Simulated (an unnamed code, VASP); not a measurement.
**TiTe2 in two plane-wave programs**

Aim: how closely do two programs agree when they are given the same cell, functional and k mesh? The two relaxations start from unlike cells of this crystal (the structure described is the unnamed code's start), so only their ends are compared.

Program: the unnamed code. Level of theory: plane waves, with VASP 6.6.1 beside it; PBE, spin-orbit coupling. Results are calculated unless marked as measured.

## 1. Set-up

It takes space group P-3m1 (No. 164, trigonal). The conventional cell has a = 3.696 Å, b = 3.696 Å, c = 6.448 Å, α = 90.00°, β = 90.00°, γ = 120.00°. Ti has 6 Te at 2.74 Å nearest. Te has 3 Ti at 2.74 Å nearest. Farther neighbours and most contacts between anions are not listed.

Coordinates:

```
Ti Te
1.0
     3.69569    0.00000    0.00000
    -1.84784    3.20056    0.00000
     0.00000    0.00000    6.44750
Ti Te
1 2
Direct
  0.00000 0.00000 0.00000
  0.66667 0.33333 0.26723
  0.33333 0.66667 0.73277
```

## 2. VASP: relaxation of cell and atoms, PBE, spin-orbit coupling

The relaxed volume is the usual yardstick between codes: in a stiff, nearly cubic crystal its relative difference is about their pressure difference at one cell divided by the bulk modulus.

Lines of VASP's logs that name or quote its potential files are left out.

Input file INCAR:

```
SYSTEM = TiTe2
PREC = Accurate
ENCUT = 500
EDIFF = 1E-07
NELM = 200
ISMEAR = 1
SIGMA = 0.2
LREAL = .FALSE.
ALGO = Normal
GGA = PE
LNONCOLLINEAR = .TRUE.
MAGMOM = 0 0 0 0 0 0 0 0 0
NBANDS = 36
GGA_COMPAT = .FALSE.
LASPH = .TRUE.
LSORBIT = .TRUE.
LMAXMIX = 4
LORBIT = 11
LWAVE = .FALSE.
LCHARG = .FALSE.
ISIF = 3
IBRION = 2
NSW = 80
EDIFFG = -0.005
NELMIN = 4
KPAR = 2
```

Input file POSCAR:

```
TiTe2
1.0
    3.7742035507      0.0000000000      0.0000000000
   -1.8871017753      3.2685561960      0.0000000000
    0.0000000000      0.0000000000      6.8328828973
Ti Te
1 2
Direct
    0.0000000000      0.0000000000      0.0000000000
    0.6666667187      0.3333334375      0.2529921925
    0.3333332813      0.6666665625      0.7470078075
```

Input file KPOINTS:

```
Automatic mesh
0
Gamma
15 15 8
0 0 0
```

Potentials, in the order of the species: Ti_sv and Te (PBE family, release 64).

Run with:

```bash
> mpirun -np 2 vasp_ncl
```

Numbers of over 12 decimals in the logs are rounded to 6 here.

The program printed:

```text
[banner, memory and clock lines left out]
running    2 mpi-ranks, on    1 nodes
 distrk:  each k-point on    1 cores,    2 groups
 distr:  one band on    1 cores,    1 groups

 POSCAR found type information on POSCAR TiTe
 POSCAR found :  2 types and       3 ions
 LDA part: xc-table for (Slater+PW92), standard interpolation
 POSCAR, INCAR and KPOINTS ok, starting setup
 FFT: planning ... GRIDC
 FFT: planning ... GRID_SOFT
 FFT: planning ... GRID
 WAVECAR not read
 entering main loop
       N       E                     dE             d eps       ncg     rms          rms(c)
DAV:   1     0.217794512111E+03    0.21779E+03   -0.10053E+04 14080   0.121E+03
DAV:   2     0.708096758482E+01   -0.21071E+03   -0.20145E+03 14636   0.334E+02
DAV:   3    -0.167055823325E+02   -0.23787E+02   -0.22820E+02 21180   0.105E+02
DAV:   4    -0.186604190243E+02   -0.19548E+01   -0.19415E+01 20484   0.247E+01
DAV:   5    -0.187640361558E+02   -0.10362E+00   -0.10357E+00 19428   0.473E+00    0.127E+01
DAV:   6    -0.189194342332E+02   -0.15540E+00   -0.85072E+00 18260   0.401E+01    0.154E+01
DAV:   7    -0.166995043447E+02    0.22199E+01   -0.79902E+00 16900   0.362E+01    0.690E+00
DAV:   8    -0.165024733879E+02    0.19703E+00   -0.91891E-01 15396   0.737E+00    0.330E+00
DAV:   9    -0.164629567416E+02    0.39517E-01   -0.34127E-01 17352   0.630E+00    0.191E+00
DAV:  10    -0.164414872499E+02    0.21469E-01   -0.35979E-02 15652   0.232E+00    0.117E+00
DAV:  11    -0.164365609285E+02    0.49263E-02   -0.10208E-02 17528   0.117E+00    0.609E-01
DAV:  12    -0.164367091248E+02   -0.14820E-03   -0.11150E-03 16304   0.265E-01    0.508E-01
DAV:  13    -0.164367327993E+02   -0.23674E-04   -0.15681E-04 16656   0.882E-02    0.298E-01
DAV:  14    -0.164365950763E+02    0.13772E-03   -0.17864E-04 16696   0.180E-01    0.122E-01
DAV:  15    -0.164365905368E+02    0.45395E-05   -0.23541E-05 16636   0.286E-02    0.953E-02
DAV:  16    -0.164365747526E+02    0.15784E-04   -0.27100E-05 15216   0.479E-02    0.214E-02
DAV:  17    -0.164365740463E+02    0.70624E-06   -0.19273E-06 17508   0.138E-02    0.886E-03
DAV:  18    -0.164365733570E+02    0.68927E-06   -0.13013E-06 16180   0.135E-02    0.399E-03
DAV:  19    -0.164365735256E+02   -0.16856E-06   -0.15097E-07 13564   0.260E-03    0.419E-03
DAV:  20    -0.164365736620E+02   -0.13639E-06   -0.39889E-08  8488   0.216E-03    0.129E-03
DAV:  21    -0.164365736881E+02   -0.26132E-07   -0.14055E-08  8312   0.839E-04
   1 F= -.16436574E+02 E0= -.16436899E+02  d E =-.164366E+02  mag=    -0.0000     0.0000    -0.0000
[... from here on, the cycles between the ionic steps are left out ...]
   2 F= -.16436578E+02 E0= -.16436901E+02  d E =-.454653E-05  mag=     0.0000     0.0000     0.0000
   3 F= -.16436574E+02 E0= -.16436895E+02  d E =0.110399E-07  mag=     0.0000     0.0000     0.0000
   7 F= -.16436578E+02 E0= -.16436901E+02  d E =-.446480E-05  mag=    -0.0000     0.0000    -0.0000
   8 F= -.16436584E+02 E0= -.16436903E+02  d E =-.537236E-05  mag=    -0.0000    -0.0000     0.0000
   9 F= -.16436584E+02 E0= -.16436904E+02  d E =-.544904E-05  mag=     0.0000     0.0000    -0.0000
  10 F= -.16436588E+02 E0= -.16436906E+02  d E =-.457498E-05  mag=     0.0000    -0.0000     0.0000
  11 F= -.16436599E+02 E0= -.16436908E+02  d E =-.154880E-04  mag=    -0.0000     0.0000     0.0000
  12 F= -.16436608E+02 E0= -.16436901E+02  d E =-.248117E-04  mag=     0.0000    -0.0000     0.0000
  13 F= -.16436614E+02 E0= -.16436907E+02  d E =-.607704E-05  mag=    -0.0000    -0.0000    -0.0000
  14 F= -.16436621E+02 E0= -.16436910E+02  d E =-.124931E-04  mag=    -0.0000    -0.0000     0.0000
  15 F= -.16436623E+02 E0= -.16436913E+02  d E =-.176676E-05  mag=     0.0000     0.0000     0.0000
 ZBRENT: can't locate minimum, use default step
 trial-energy change:   -0.000002  1 .order   -0.000002   -0.000002   -0.000002
 step:   1.3239(harm=  5.6519)  dis= 0.00070  next Energy=   -16.436636 (dE=-0.154E-04)
 bond charge predicted
       N       E                     dE             d eps       ncg     rms          rms(c)
DAV:   1    -0.164366539861E+02   -0.31263E-04   -0.64886E-04 15192   0.259E-01    0.456E-02
DAV:   2    -0.164366808713E+02   -0.26885E-04   -0.18552E-04 15624   0.204E-01    0.511E-02
DAV:   3    -0.164366284618E+02    0.52409E-04   -0.49731E-05 15364   0.115E-01    0.105E-02
DAV:   4    -0.164366268026E+02    0.16592E-05   -0.10936E-05 15052   0.215E-02    0.715E-03
DAV:   5    -0.164366266758E+02    0.12676E-06   -0.16989E-06 19260   0.698E-03    0.644E-03
DAV:   6    -0.164366266619E+02    0.13940E-07   -0.95535E-08 11284   0.203E-03
  16 F= -.16436627E+02 E0= -.16436919E+02  d E =-.575519E-05  mag=    -0.0000     0.0000    -0.0000
 curvature:  -2.44 expect dE=-0.428E-05 dE for cont linesearch -0.321E-05
 trial: gam=-0.19537 g(F)=  0.132E-05 g(S)=  0.433E-06 ort = 0.428E-05 (trialstep = 0.530E+00)
 search vector abs. value=  0.615E-06
 reached required accuracy - stopping structural energy minimisation
```

Parts of OUTCAR (step 2):

```text
ion  position               nearest neighbor table
   1  0.000  0.000  0.000-   3 2.78   2 2.78   2 2.78   3 2.78   2 2.78   3 2.78
   2  0.667  0.333  0.253-   1 2.78   1 2.78   1 2.78
   3  0.333  0.667  0.747-   1 2.78   1 2.78   1 2.78

  LATTYP: Found a hexagonal cell.
 ALAT       =     3.7742035507
 C/A-ratio  =     1.8104171663

 Subroutine GETGRP returns: Found 12 space group operations
 (whereof 12 operations were pure point group operations)

The static configuration has the point symmetry D_3d.

 Found    192 irreducible k-points:

   k-points           NKPTS =    192   k-points in BZ     NKDIM =    192   number of bands    NBANDS=     36

   dimension x,y,z NGX =    28 NGY =   28 NGZ =   50
   dimension x,y,z NGXF=    56 NGYF=   56 NGZF=  100

   ENCUT  =  500.0 eV  36.75 Ry    6.06 a.u.   6.88  6.88 12.46*2*pi/ulx,y,z

   NELECT =      24.0000    total number of electrons

 k-points in reciprocal lattice and weights: Automatic mesh
   0.00000000  0.00000000  0.00000000       0.001
   0.06666667  0.00000000  0.00000000       0.003
   0.13333333  0.00000000  0.00000000       0.003
   0.20000000  0.00000000  0.00000000       0.003
   0.26666667  0.00000000  0.00000000       0.003
   0.33333333  0.00000000  0.00000000       0.003
   0.40000000  0.00000000  0.00000000       0.003
   0.46666667  0.00000000  0.00000000       0.003
   0.06666667  0.06666667  0.00000000       0.003
[...]
0.33333333  0.26666667  0.50000000       0.007
   0.33333333  0.33333333  0.50000000       0.001

 average (electrostatic) potential at core
       1 -75.3886       2 -87.8712       3 -87.8712

 E-fermi :   6.2423

 k-point     1 :       0.0000    0.0000    0.0000
  band No.  band energies     occupation
    ...
     16       4.5012      1.00000
     17       4.7677      1.00000
     18       4.7677      1.00000
     19       5.9992      1.03544
     20       5.9992      1.03544
     21       6.5178     -0.03257
     22       6.5178     -0.03257
     23       6.6115     -0.01274
     24       6.6115     -0.01274
     25       6.6186     -0.01151
    ...

 k-point     2 :       0.0667    0.0000    0.0000
  band No.  band energies     occupation
    ...
     16       4.4105      1.00000
     17       4.7155      1.00000
     18       4.7155      1.00000
     19       5.9003      1.01810
     20       5.9003      1.01810
     21       6.4099      0.00087
     22       6.4099      0.00087
     23       6.5157     -0.03292
     24       6.5157     -0.03292
     25       6.5480     -0.02638
    ...

 k-point     3 :       0.1333    0.0000    0.0000
  band No.  band energies     occupation
    ...
     18       4.6842      1.00000
     19       5.3415      1.00000
     20       5.3415      1.00000
     21       6.0703      1.00391
     22       6.0703      1.00391
     23       6.3674      0.06899
     24       6.3674      0.06899
     25       6.5043     -0.03447
     26       6.5043     -0.03447
     27       7.2242     -0.00000
    ...

  Total        0.0031608      0.0031608     -0.0026307      0.0000000      0.0000000      0.0000000
  in kB        0.0598970      0.0598971     -0.0498515      0.0000000      0.0000000      0.0000000
  external PRESSURE =       0.0233142 kB  Pullay stress =       0.0000000 kB

  energy-cutoff  :      500.00
  volume of cell :       84.55
      direct lattice vectors                 reciprocal lattice vectors
     3.772873888 -0.000000000  0.000000000     0.265049941  0.153026653  0.000000000
    -1.886436944  3.267404674 -0.000000000     0.000000000  0.306053305  0.000000000
    -0.000000000 -0.000000000  6.858435420    -0.000000000  0.000000000  0.145805849

 POSITION                                       TOTAL-FORCE (eV/Angst)
 -----------------------------------------------------------------------------------
      1.88644      3.26740      6.85844         0.000000      0.000000      0.000000
      1.88644      1.08914      1.73040         0.000000      0.000000     -0.003702
      0.00000      2.17827      5.12804        -0.000000     -0.000000      0.003702
 -----------------------------------------------------------------------------------
    total drift:                               -0.000000      0.000000      0.000000

  FREE ENERGIE OF THE ION-ELECTRON SYSTEM (eV)
  ---------------------------------------------------
  free  energy   TOTEN  =       -16.4366266619 eV

  energy  without entropy=      -16.4375030755  energy(sigma->0) =      -16.43691880

 reached required accuracy - stopping structural energy minimisation

 Spin-Orbit-Coupling matrix elements
 Ion:    1  E_soc:     -0.0145074
 Ion:    2  E_soc:     -0.2136151
 Ion:    3  E_soc:     -0.2136151

 total charge
# of ion       s       p       d       tot
------------------------------------------
    1        2.167   6.118   1.858  10.143
    2        1.383   1.994   0.035   3.412
    3        1.383   1.994   0.035   3.412
--------------------------------------------------
tot          4.933  10.106   1.928  16.967

 magnetization (x)
# of ion       s       p       d       tot
------------------------------------------
    1        0.000   0.000   0.000   0.000
    2       -0.000   0.000   0.000   0.000
    3        0.000   0.000   0.000   0.000
--------------------------------------------------
tot          0.000   0.000   0.000   0.000

 magnetization (y)
# of ion       s       p       d       tot
------------------------------------------
    1        0.000  -0.000  -0.000  -0.000
    2        0.000   0.000   0.000   0.000
    3        0.000   0.000   0.000   0.000
--------------------------------------------------
tot          0.000  -0.000   0.000   0.000

 magnetization (z)
# of ion       s       p       d       tot
------------------------------------------
    1       -0.000  -0.000   0.000  -0.000
    2        0.000   0.000   0.000   0.000
    3        0.000   0.000   0.000   0.000
--------------------------------------------------
tot         -0.000  -0.000   0.000  -0.000

[... 3 further parts left out ...]
```

CONTCAR:

```
TiTe2
   1.00000000000000
     3.7728738878836969   -0.0000000000000205    0.0000000000000000
    -1.8864369438918838    3.2674046741780609   -0.0000000000000000
    -0.0000000000000000   -0.0000000000000002    6.8584354202252591
  Ti              Te
     1     2
Direct
     1.0000000000000000    1.0000000000000000    1.0000000000000000
     0.6666667187000002    0.3333334375000021    0.2523020614231481
     0.3333332812999998    0.6666665624999979    0.7476979385768521
```

## 3. The unnamed code: relaxation of cell and atoms, PBE, spin-orbit coupling

The unnamed code runs on its PAW fully relativistic soft_1 files.

Its own start cell and the same functional, mesh and smearing now go to the unnamed code, which takes its cutoff from its data sets.

Input file input.yaml:

```yaml
crystal:
  lattice:
    - [3.6956855805, 0.0, 0.0]
    - [-1.8478427902, 3.2005575971, 0.0]
    - [0.0, 0.0, 6.4475016884]
  atoms:
    - { symbol: Ti, position: [0.0, 0.0, 0.0] }
    - { symbol: Te, position: [0.6666666667, 0.3333333333, 0.2672311313] }
    - { symbol: Te, position: [0.3333333333, 0.6666666667, 0.7327688687] }
kpoints:
  mp_grid: { grid: [15, 15, 8] }
hamiltonian:
  xc: pbe
  pseudopotentials: { kind: paw_fr, paw: { folder: soft_1 } }
scf:
  occupations: { method: methfessel_paxton, width: 0.2 }
output:
  forces: true
  stress: true
  eigenvalues: true
  write_density: true
  write_potential: true
  elf: true
  volumetric_format: npy
magnetization:
  noncollinear: true
  spin_orbit: true
relax:
  adjacent_minimum: "off"
  f_tol: 0.001
  max_steps: 60
  cell: { stress_tol: 0.01 }
```

Run with:

```bash
> dft run input.yaml --threads 4 --pin off --max-ram 15360MiB --backend cpu --events-out ev --progress --plain --runs-dir out
```

The program printed:

```text
Engine: dft, x86_64-unknown-linux-gnu
Pseudopotentials: kind: paw_fr
Pseudopotential: Ti, paw, valence charge 12, recommended cutoff 420 eV (normal), soft_1/Ti.paw
Pseudopotential: Te, paw, valence charge 16, recommended cutoff 420 eV (normal), soft_1/Te.paw
Functional definition: PBE
  parameter kappa = 0.804
  parameter beta = 0.066725
  exchange = pbe_x(kappa = kappa, mu = beta*pi^2/3)
  correlation = pbe_c(beta = beta)
non-collinear run that drives no moment, with spin-orbit: no starting moment large enough to seed its density (crystal.atoms[].spin), no starting occupations that ask for one, no magnetisation constraint and no magnetic field, so the semilocal B_xc is pinned to zero
Crystal: 3 atoms, lattice volume = 76.263 Å³
Basis set: ecut = 420 eV, 1485 PW (Γ), exchange–correlation on 50×50×90 points (8 copies of the dense FFT grid, shifted against one another)
Bands: 54, of which v1, the nominal top of the filled ones, is band 44 counted from 1 (43 counted from 0)
Symmetry: 12 space group operations + 12 with time reversal
Magnetic group: BNS 164.86 (UNI 1316), of the structure as read, at distance tolerance 4.2e-5 Å
k-points: 192 of 1800
Projection manifold: j_resolved (fully-relativistic pseudo-atomic orbitals)
Non-local potential: Ti, projectors of the file, resolved by j, l = 0: 3, l = 1: 4, l = 2: 6, l = 3: 2
Non-local potential: Te, projectors of the file, resolved by j, l = 0: 2, l = 1: 4, l = 2: 4, l = 3: 2
PAW form: soft (Blöchl's): semilocal exchange-correlation on the pseudo side does not see the compensation charge
PAW one-centre angular grid: Ti, 590 points (default); XC on 96 Gauss nodes
PAW one-centre angular grid: Te, 590 points (default); XC on 64 Gauss nodes
Initial density: superposition of atomic densities (chi_scale 0.1, normalization cell, long waves kept (reshape's long-wave potential 0.05 eV rms))
Initial wavefunctions: pseudopotential atomic-orbital guess
Functional: x = pbe(κ = 0.804, μ = 0.219515), c = pbe(β = 0.066725)
SCF iter   1: F=—  HF=-16470.712466 eV  |F-HF|=—  |Δ(HF+E_count)|=         —  Δρ=1.41e-1  dr2=4.46e1  dr2_m=0.00e0 (ungated)  ethr=3.10e-3  |M|=0.00e0 ∫|m|=0.00e0 μB  |m|>n=0.0e0 m-floor=0.0e0 τ_xc=0.0e0  β_m=0.30  ⟨swp⟩=9.3  Hψ=26965  notcnv=0
preconditioner: auto → Kerker (q_TF=auto, 2.489 Å⁻¹)  [metal: Δε(μ)=0.023 eV  Ē_g=5.735 eV  σ=0.200 eV  W_gap=0.10  n_scr=22 (ndim 8)  ℏωp=17.0 eV  f_vac=0.000  D(μ)=1.63/eV (n_scr^D=10)]
spin=Noncollinear: Kerker preconditioning applied to the charge; magnetization (m_x, m_y, m_z) channels mix plain (no charge-response kernel on spin).
SCF iter   2: F=—  HF=-16468.038799 eV  |F-HF|=—  |Δ(HF+E_count)|=    2.67e0  S|Δr|=    0.00e0  Δρ=4.92e-2  dr2=2.73e0  dr2_m=0.00e0 (ungated)  ethr=3.10e-3  |M|=0.00e0 ∫|m|=0.00e0 μB  |m|>n=0.0e0 m-floor=0.0e0 τ_xc=0.0e0  β_m=0.28  ⟨swp⟩=3.7  Hψ=11921  notcnv=0  defer=402
[...]
SCF converged after 10 iterations
Stability not checked: this state was not tested for a lower state beside it, because cold or Methfessel-Paxton smearing, or corrected tetrahedra, fill the levels in a way that the test cannot read (fill_not_monotonic; see scf.lower_state_search)
Magnetization: |M| = 0.0000 μB,  M = (+0.0000, +0.0000, +0.0000) μB
Absolute magnetization: 0.0000 μB (∫|m|)
  site 0: m = (+0.0000, +0.0000, +0.0000) μB, |m| = 0.0000 μB  (R = 1.15 Å)
  site 1: m = (+0.0000, +0.0000, +0.0000) μB, |m| = 0.0000 μB  (R = 1.15 Å)
  site 2: m = (+0.0000, +0.0000, +0.0000) μB, |m| = 0.0000 μB  (R = 1.15 Å)
Free energy (F): -16467.388348 eV
Harris-Foulkes:  -16467.388348 eV  (|F-HF|=3.64e-12)
Internal energy: -16467.389175 eV  (E = F + TS)
E sigma→0 (E₀):  -16467.388555 eV
Entropy (-TS):   0.000828 eV (0.276 meV/atom)
Fermi energy:    9.404621 eV
--- Per-component energies (eV) ---
  E_band       = -704.594886
  E_kinetic    = 623.457337
  E_local      = -4552.451225  (includes V_loc(G=0)·N_el)
  E_nonlocal   = 194.939738
  E_hartree    = 2173.521094
  E_xc         = -360.378362
  E_vxc        = -348.432084  (∫ρ·V_xc dr)
  E_paw        = -10392.615572  (= ΣΔE_a)
  E_vpaw       = -969.150946  (= ΣTr[D̂ρ^β])
  E_aug_tail   = 0.000108  (compensation charges beyond the density's cutoff)
  E_ewald      = -4153.862294
  E_smearing   = 0.000828  (= −TS)
  E_closure    = -0.000000  (closes the sum)
  Σ components = -16467.388348   (vs F -16467.388348, Δ=0.00e0)
--- Forces (eV/Å), atoms counted from 1 ---
  atom   1  Ti     0.00000000     0.00000000     0.00000000
  atom   2  Te    -0.00000000    -0.00000000    -0.00039520
  atom   3  Te     0.00000000     0.00000000     0.00039520
  max |Σ_I F_I| component: 2.31e-18 eV/Å
--- Stress (GPa, compression-positive) ---
       -0.009652       0.000000       0.000000
        0.000000      -0.009652      -0.000000
        0.000000      -0.000000      -0.005454
  P = ⅓ Tr σ = -0.0083 GPa (-0.083 kbar)
--- Band table (eV; the first three rows and the last of 192) ---
  k-point 0: bands = [... 40 lower, 9.6849, 9.6849, 9.7748, 9.7748, 9.7821, 9.7821, 10.3286, 10.3286, ... 6 higher]
  k-point 1: bands = [... 40 lower, 9.7655, 9.7655, 9.7740, 9.7740, 9.8416, 9.8416, 10.2978, 10.2978, ... 6 higher]
  k-point 2: bands = [... 40 lower, 9.7697, 9.7697, 9.7722, 9.7722, 9.9504, 9.9504, 10.2512, 10.2512, ... 6 higher]
  k-point 191: bands = [... 40 lower, 7.5644, 7.5644, 7.6361, 7.6361, 10.3665, 10.3665, 10.3760, 10.3760, ... 6 higher]
--- Relaxed structure (7 steps of the walk, 7 accepted, 1 SCFs on fresh bases) ---
  F+E_penalty+E_count = -16467.38834780 eV   max|allowed force component| = 3.952e-4 eV/Å   (the final SCF, on the basis selected at the relaxed cell)
  cell:  # Å, volume = 85.0186 Å³
    - [3.774506, -2.9483102689577016e-11, 0]
    - [-1.887253, 3.268818, 2.1335785597416893e-17]
    - [0, 4.298079615472447e-17, 6.890697]
  atoms:
    - { symbol: Ti, position: [0, 0, 3.5873812003758057e-19] }
    - { symbol: Te, position: [0.666667, 0.333333, 0.250836] }
    - { symbol: Te, position: [0.333333, 0.666667, 0.749164] }
```

Run time: 12 min. Hardware: 4 threads of AMD EPYC 7571, shared host; peak memory 1.6 GiB.

## 4. Differences

Known differences besides the potentials themselves: spin-orbit coupling enters by fully relativistic files in the unnamed code and inside the spheres in VASP; the data sets hold 44 valence electrons in the unnamed code (on its PAW fully relativistic soft_1 files) and 24 in VASP; the cutoff is 420 eV in the unnamed code and 500 eV in VASP. Total energies have different zeros and are not compared.

The two programs side by side:

```
                                         quantity  unnamed  VASP  difference
                                      volume (Å³)   85.02  84.55     +0.56 %
edge a after relaxation, in the typed setting (Å)   3.775  3.773     +0.04 %
edge c after relaxation, in the typed setting (Å)   6.891  6.858     +0.47 %
```

## 5. What came out

```yaml
difference_in_volume_relaxation_of_cell_and_atoms_pbe_spin_orbit_coupling: 0.56 %
```

**Reading.** The difference in volume is 0.56 % (relaxation of cell and atoms, PBE, spin-orbit coupling), within the 1.2 % picked in this series as the mark of a large difference, as far as the stopping tolerances let one tell. The data sets hold unlike numbers of valence electrons (44 in the unnamed code and 24 in VASP), so part of the differences may come from the potentials. Such differences can come from data sets, numerical settings and the points named under the comparisons, not from the functional's error against experiment.

[Lines on the potential files, build, host, timing and source positions are cut from VASP's logs without a mark.]

[Logs are printed without paths, hosts, clocks, repeated set-up lines and the standing remarks that a program may print on its own settings, such as how far it seeks lower states.]

[Hosts, paths, dates, database ids (printed as entryN), source tags and the programs' standing remarks are cut or masked in the printed files.]

[VASP runs that did not converge can be left out without a line of their own.]
